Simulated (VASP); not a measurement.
# Rb2TlSbCl6 (Fm-3m) in VASP: single point with PBEsol

Aim: the single point of Rb2TlSbCl6 with PBEsol.

Everything below comes from runs of VASP 6.6.1. Logs are shortened: lines on timing, memory, paths and dates and some standing lists are left out, and cuts for length are marked.

## Step 1: The cell of the first run

It takes space group Fm-3m (No. 225, cubic). The conventional cell has a = 11.145 Å, b = 11.145 Å, c = 11.145 Å, α = 90.00°, β = 90.00°, γ = 90.00°. Rb (site symmetry -43m) has 12 Cl at 3.94 Å and 4 Tl at 4.83 Å and 4 Sb at 4.83 Å within 5.2 Å. Within 3.9 Å of Tl (site symmetry m-3m) lie 6 Cl at 2.94 Å. Within 3.5 Å of Sb (site symmetry m-3m) lie 6 Cl at 2.63 Å. Cl (site symmetry 4mm) has 1 Sb at 2.63 Å and 1 Tl at 2.94 Å within 3.5 Å.

## Step 2: Single point, PBEsol

File INCAR:

```
ALGO = Normal
EDIFF = 1E-6
ENCUT = 520
GGA = PS
ISIF = 2
ISMEAR = 0
LASPH = True
LCHARG = False
LREAL = False
LWAVE = False
NBANDS = 50
NELM = 100
PREC = Accurate
SIGMA = 0.05
```

File KPOINTS:

```
k-points
0
Gamma
  4 4 4
```

File POSCAR:

```
Rb2TlSbCl6
1.0
    0.0000000000      5.5723099086      5.5723099086
    5.5723099086      0.0000000000      5.5723099086
    5.5723099086      5.5723099086      0.0000000000
Rb Tl Sb Cl
2 1 1 6
Direct
    0.7500000000      0.7500000000      0.7500000000
    0.2500000000      0.2500000000      0.2500000000
    0.5000000000      0.5000000000      0.5000000000
    0.0000000000      0.0000000000      0.0000000000
    0.7641657358      0.2358342642      0.2358342642
    0.2358342642      0.2358342642      0.7641657358
    0.2358342642      0.7641657358      0.7641657358
    0.2358342642      0.7641657358      0.2358342642
    0.7641657358      0.2358342642      0.7641657358
    0.7641657358      0.7641657358      0.2358342642
```

Potentials or basis: VASP PAW PBE potentials, release 64 (Rb_sv, Tl_d, Sb, Cl).

Run with:

```bash
> cat potpaw_PBE.64/Rb_sv/POTCAR potpaw_PBE.64/Tl_d/POTCAR potpaw_PBE.64/Sb/POTCAR potpaw_PBE.64/Cl/POTCAR > POTCAR
> mpirun -np 1 vasp_std > vasp.out
```

OUTCAR:

```text
EDIFF = 1E-6
   ENCUT = 520
   GGA = PS
   ISIF = 2
   ISMEAR = 0
   LASPH = True
   LREAL = False
   NELM = 100
   PREC = Accurate

 ion  position               nearest neighbor table
   1  0.750  0.750  0.750-   7 3.94   9 3.94  10 3.94   5 3.94   8 3.94  10 3.94   5 3.94   6 3.94
                             9 3.94   6 3.94   7 3.94   8 3.94   3 4.83   3 4.83   3 4.83   3 4.83
   2  0.250  0.250  0.250-   5 3.94   9 3.94  10 3.94   7 3.94   8 3.94  10 3.94   6 3.94   7 3.94
                             9 3.94   5 3.94   6 3.94   8 3.94   3 4.83   3 4.83   3 4.83   3 4.83
   3  0.500  0.500  0.500-   5 2.94   6 2.94   7 2.94   8 2.94   9 2.94  10 2.94   2 4.83   2 4.83
                             2 4.83   1 4.83   1 4.83   1 4.83   2 4.83   1 4.83
   4  0.000  0.000  0.000-   5 2.63   6 2.63   7 2.63   8 2.63   9 2.63  10 2.63
   5  0.764  0.236  0.236-   4 2.63   3 2.94   2 3.94   1 3.94   1 3.94   2 3.94
   6  0.236  0.236  0.764-   4 2.63   3 2.94   2 3.94   1 3.94   1 3.94   2 3.94
   7  0.236  0.764  0.764-   4 2.63   3 2.94   1 3.94   1 3.94   2 3.94   2 3.94
   8  0.236  0.764  0.236-   4 2.63   3 2.94   2 3.94   1 3.94   1 3.94   2 3.94
   9  0.764  0.236  0.764-   4 2.63   3 2.94   1 3.94   1 3.94   2 3.94   2 3.94
  10  0.764  0.764  0.236-   4 2.63   3 2.94   1 3.94   1 3.94   2 3.94   2 3.94

  LATTYP: Found a face centered cubic cell.
 ALAT       =    11.1446198172

  Lattice vectors:

 A1 = (   0.0000000000,   5.5723099086,   5.5723099086)
 A2 = (   5.5723099086,   0.0000000000,   5.5723099086)
 A3 = (   5.5723099086,   5.5723099086,   0.0000000000)

Analysis of symmetry for initial positions (statically):
=====================================================================
 Subroutine PRICEL returns:
 Original cell was already a primitive cell.

 Routine SETGRP: Setting up the symmetry group for a
 face centered cubic supercell.

 Subroutine GETGRP returns: Found 48 space group operations
 (whereof 48 operations were pure point group operations)
 out of a pool of 48 trial point group operations.

The static configuration has the point symmetry O_h .

Analysis of symmetry for dynamics (positions and initial velocities):
=====================================================================
 Subroutine PRICEL returns:
 Original cell was already a primitive cell.

 Routine SETGRP: Setting up the symmetry group for a
 face centered cubic supercell.

 Subroutine GETGRP returns: Found 48 space group operations
 (whereof 48 operations were pure point group operations)
 out of a pool of 48 trial point group operations.

The dynamic configuration has the point symmetry O_h .

 Subroutine INISYM returns: Found 48 space group operations
 (whereof 48 operations are pure point group operations),
 and found     1 'primitive' translations

----------------------------------------------------------------------------------------

                                     Primitive cell

  volume of cell :     346.0476

  direct lattice vectors                    reciprocal lattice vectors
     0.000000000  5.572309909  5.572309909    -0.089729396  0.089729396  0.089729396
     5.572309909  0.000000000  5.572309909     0.089729396 -0.089729396  0.089729396
     5.572309909  5.572309909  0.000000000     0.089729396  0.089729396 -0.089729396

  length of vectors
     7.880436246  7.880436246  7.880436246     0.155415872  0.155415872  0.155415872

  position of ions in fractional coordinates (direct lattice)
     0.750000000  0.750000000  0.750000000
     0.250000000  0.250000000  0.250000000
     0.500000000  0.500000000  0.500000000
     0.000000000  0.000000000  0.000000000
     0.764165736  0.235834264  0.235834264
     0.235834264  0.235834264  0.764165736
     0.235834264  0.764165736  0.764165736
     0.235834264  0.764165736  0.235834264
     0.764165736  0.235834264  0.764165736
     0.764165736  0.764165736  0.235834264

  ion indices of the primitive-cell ions
   primitive index   ion index
                 1           1
                 2           2
                 3           3
                 4           4
                 5           5
                 6           6
                 7           7
                 8           8
                 9           9
                10          10

----------------------------------------------------------------------------------------

 KPOINTS: k-points

Automatic generation of k-mesh.
 Grid dimensions read from file:
 generate k-points for:    4    4    4

 Generating k-lattice:

  Cartesian coordinates                     Fractional coordinates (reciprocal lattice)
    -0.022432349  0.022432349  0.022432349     0.250000000  0.000000000  0.000000000
     0.022432349 -0.022432349  0.022432349     0.000000000  0.250000000  0.000000000
     0.022432349  0.022432349 -0.022432349     0.000000000  0.000000000  0.250000000

  Length of vectors
     0.038853968  0.038853968  0.038853968

  Shift w.r.t. Gamma in fractional coordinates (k-lattice)
     0.000000000  0.000000000  0.000000000

 Subroutine IBZKPT returns following result:
 ===========================================

 Found      8 irreducible k-points:

 Following reciprocal coordinates:
            Coordinates               Weight
  0.000000  0.000000  0.000000      1.000000
  0.250000  0.000000  0.000000      8.000000
  0.500000  0.000000  0.000000      4.000000
  0.250000  0.250000  0.000000      6.000000
  0.500000  0.250000  0.000000     24.000000
 -0.250000  0.250000  0.000000     12.000000
  0.500000  0.500000  0.000000      3.000000
 -0.250000  0.500000  0.250000      6.000000
   k-points           NKPTS =      8   k-points in BZ     NKDIM =      8   number of bands    NBANDS=     50
   number of dos      NEDOS =    301   number of ions     NIONS =     10
   total plane-waves  NPLWV = 216000
   dimension x,y,z NGX =    60 NGY =   60 NGZ =   60
   dimension x,y,z NGXF=   120 NGYF=  120 NGZF=  120
   ions per type =               2   1   1   6
   NGX,Y,Z   is equivalent  to a cutoff of  12.66, 12.66, 12.66 a.u.
   NGXF,Y,Z  is equivalent  to a cutoff of  25.32, 25.32, 25.32 a.u.
 SYSTEM =  unknown system
   PREC   = accura    normal or accurate (medium, high low for compatibility)
   ISTART =      0    job   : 0-new  1-cont  2-samecut
   ICHARG =      2    charge: 1-file 2-atom 10-const
   ISPIN  =      1    spin polarized calculation?
   LNONCOLLINEAR =      F non collinear calculations
   LSORBIT =      F    spin-orbit coupling
   LASPH  =      T    aspherical Exc in radial PAW
   ENCUT  =  520.0 eV  38.22 Ry    6.18 a.u.  14.65 14.65 14.65*2*pi/ulx,y,z
   NELM   =    100;   NELMIN=  2; NELMDL= -5     # of ELM steps
   EDIFF  = 0.1E-05   stopping-criterion for ELM
   LREAL  =      F    real-space projection
   EDIFFG = 0.1E-04   stopping-criterion for IOM
   NSW    =      0    number of steps for IOM
   IBRION =     -1    ionic relax: 0-MD 1-quasi-New 2-CG
   NFREE  =      0    steps in history (QN), initial steepest desc. (CG)
   ISIF   =      2    stress and relaxation
   ISYM   =      2    0-nonsym 1-usesym 2-fastsym
   POTIM  = 0.5000    time-step for ionic-motion
   TEBEG  =    0.0;   TEEND  =   0.0 temperature during run
   PSTRESS=    0.0 pullay stress
   NELECT =      78.0000    total number of electrons
   NUPDOWN=      -1.0000    fix difference up-down
   EMIN   =  10.00;   EMAX   =-10.00  energy-range for DOS
   EFERMI =   0.00;   METHOD = LEGACY
   ISMEAR =     0;   SIGMA  =   0.05  broadening in eV -4-tet -1-fermi 0-gaus
   EFERMI_NEDOS =   21; number of points for ismear=-14 and -15
   IALGO  =     38    algorithm
   IMIX   =      4    mixing-type and parameters
     AMIX     =   0.40;   BMIX     =  1.00
     AMIX_MAG =   1.60;   BMIX_MAG =  1.00
  volume/ion in A,a.u.               =      34.60       233.52
  Fermi-wavevector in a.u.,A,eV,Ry     =   0.996310  1.882753 13.505597  0.992633
  Thomas-Fermi vector in A             =   2.128390
   LORBIT       =      0    0 simple, 1 ext, 2 COOP (PROOUT), +10 PAW based schemes
   GGA     = PS    functional components
   LHFCALC =     F    Hartree Fock is set to
   AEXX    =    0.0000 exact exchange contribution
   IVDW    =     0    specifies the selected vdW correction
   LEPSILON=     F    determine dielectric tensor
   LRPA    =     F    only Hartree local field effects (RPA)
 non-spin polarized calculation
 Gauss-broadening in eV      SIGMA  =   0.05
  energy-cutoff  :      520.00
  volume of cell :      346.05
 maximum number of plane-waves:      9377
 NGX is ok and might be reduce to    60
   NGX = 29   NGY = 29   NGZ = 29

 number of electron      77.9999998 magnetization

 Free energy of the ion-electron system (eV)
  ---------------------------------------------------
  ext. energy  EPLUGINS =         0.00000000
  ---------------------------------------------------
  free energy    TOTEN  =       -34.32246803 eV

  energy without entropy =      -34.32246803  energy(sigma->0) =      -34.32246803

 E-fermi :   2.1718     XC(G=0):  -7.6641

 val. band max:        1.8862219919   @ k =   0.0000   0.0000   0.0000
 cond. band min:       3.0598804586   @ k =   0.0000   0.0000   0.0000
 fundamental gap:      1.1736584668
 Fermi energy:         2.1718307120

 k-point     1 :       0.0000    0.0000    0.0000
  band No.  band energies     occupation
      1     -25.5962      2.00000
      2     -25.5953      2.00000
      3     -14.1151      2.00000
      4     -13.5276      2.00000
      5     -13.5276      2.00000
      6     -13.5276      2.00000
[... 42 lines left out ...]
     49       6.8044      0.00000
     50       6.9494      0.00000

 k-point     2 :       0.2500    0.0000    0.0000
  band No.  band energies     occupation
      1     -25.5960      2.00000
      2     -25.5954      2.00000
      3     -14.0839      2.00000
      4     -13.5747      2.00000
      5     -13.5275      2.00000
      6     -13.5275      2.00000
[... 310 lines left out ...]
 k-point     8 :      -0.2500    0.5000    0.2500
  band No.  band energies     occupation
      1     -25.5957      2.00000
      2     -25.5957      2.00000
      3     -14.0429      2.00000
      4     -13.5787      2.00000
      5     -13.5334      2.00000
      6     -13.5334      2.00000
[... 42 lines left out ...]
     49       6.7908      0.00000
     50       7.2694      0.00000

------------------------ aborting loop because EDIFF is reached ----------------------------------------

  FORCE on cell =-STRESS in cart. coord.  units (eV):
  Direction    XX          YY          ZZ          XY          YZ          ZX
  --------------------------------------------------------------------------------------
  -------------------------------------------------------------------------------------
  Total       -0.1244942     -0.1244942     -0.1244942      0.0000000      0.0000000      0.0000000
  in kB       -0.5763999     -0.5763999     -0.5763999      0.0000000      0.0000000      0.0000000
  external PRESSURE =      -0.5763999 kB  Pullay stress =       0.0000000 kB

 VOLUME and BASIS-vectors are now :
 -----------------------------------------------------------------------------
  energy-cutoff  :      520.00
  volume of cell :      346.05
      direct lattice vectors                 reciprocal lattice vectors
     0.000000000  5.572309909  5.572309909    -0.089729396  0.089729396  0.089729396
     5.572309909  0.000000000  5.572309909     0.089729396 -0.089729396  0.089729396
     5.572309909  5.572309909  0.000000000     0.089729396  0.089729396 -0.089729396

 POSITION                                       TOTAL-FORCE (eV/Angst)
 -----------------------------------------------------------------------------------
      8.35846      8.35846      8.35846        -0.000000      0.000000      0.000000
      2.78615      2.78615      2.78615        -0.000000      0.000000     -0.000000
      5.57231      5.57231      5.57231         0.000000      0.000000      0.000000
      0.00000      0.00000      0.00000         0.000000      0.000000      0.000000
      2.62828      5.57231      5.57231        -0.013222      0.000000      0.000000
      5.57231      5.57231      2.62828         0.000000      0.000000     -0.013222
      8.51634      5.57231      5.57231         0.013222      0.000000      0.000000
      5.57231      2.62828      5.57231         0.000000     -0.013222      0.000000
      5.57231      8.51634      5.57231         0.000000      0.013222      0.000000
      5.57231      5.57231      8.51634         0.000000      0.000000      0.013222
 -----------------------------------------------------------------------------------
    total drift:                               -0.000000     -0.000000      0.000000

  FREE ENERGIE OF THE ION-ELECTRON SYSTEM (eV)
  ---------------------------------------------------
  free  energy   TOTEN  =       -34.3224680257 eV

  energy  without entropy=      -34.3224680257  energy(sigma->0) =      -34.32246803
```

Wall time 3.9 min (1 thread of AMD EPYC 7R43 (Zen 3), shared host); peak memory 0.54 GiB.

Results:

```
Free energy            : -34.3225 eV
Pressure               : -0.1 GPa
Largest force          : 0.013 eV/Å
Band gap on the k mesh : 1.17 eV
```

Forces in eV/Å, atoms in the order of the input:
```
Rb   0.000  0.000  0.000
Rb   0.000  0.000  0.000
Tl   0.000  0.000  0.000
Sb   0.000  0.000  0.000
Cl  -0.013  0.000  0.000
Cl   0.000  0.000 -0.013
Cl   0.013  0.000  0.000
Cl   0.000 -0.013  0.000
Cl   0.000  0.013  0.000
Cl   0.000  0.000  0.013
```

Caveat: the PAW data sets were made with another functional, which shifts forces and pressure a little; spin-orbit coupling is left out, which moves the levels of the heavy elements. A k mesh can miss the band edges.
